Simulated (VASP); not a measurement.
Here is a VASP 6.6.1 calculation.

File INCAR:

```
PREC = Accurate
ENCUT = 520
EDIFF = 1E-7
ISMEAR = 0
SIGMA = 0.1
LREAL = F
LASPH = T
NELM = 100
ALGO = Fast
ISIF = 2
LWAVE = F
LCHARG = F
NBANDS = 11
```

The input KPOINTS:

```
Automatic mesh
0
Gamma
  18 18 10
```

File POSCAR:

```
Si
1.0
    2.3577991049      0.0000000000      0.0000000000
   -1.1788995524      2.0419139218      0.0000000000
    0.0000000000      0.0000000000      4.0326215463
Si
2
Direct
    0.3333333333      0.6666666667      0.2500000000
    0.6666666667      0.3333333333      0.7500000000
```

Potentials or basis: VASP PAW LDA potentials, release 64 (Si).

Run with:

```sh
$ cat potpaw_LDA.64/Si/POTCAR > POTCAR
$ mpirun -np 1 vasp_std > vasp.out
```

(1) Estimate the pressure.

(2) Estimate the band gap on the k mesh.

Results:

(1) 75.2 GPa.

(2) none (metal or under the smearing width).

Caveat: the pressure on the cell as given is tens of GPa.

Run time: the LDA single point behind this (2 atoms in its input) took 15 s of wall time on one MPI rank of Intel Xeon 6975P-C (Granite Rapids). The host was shared with other jobs.
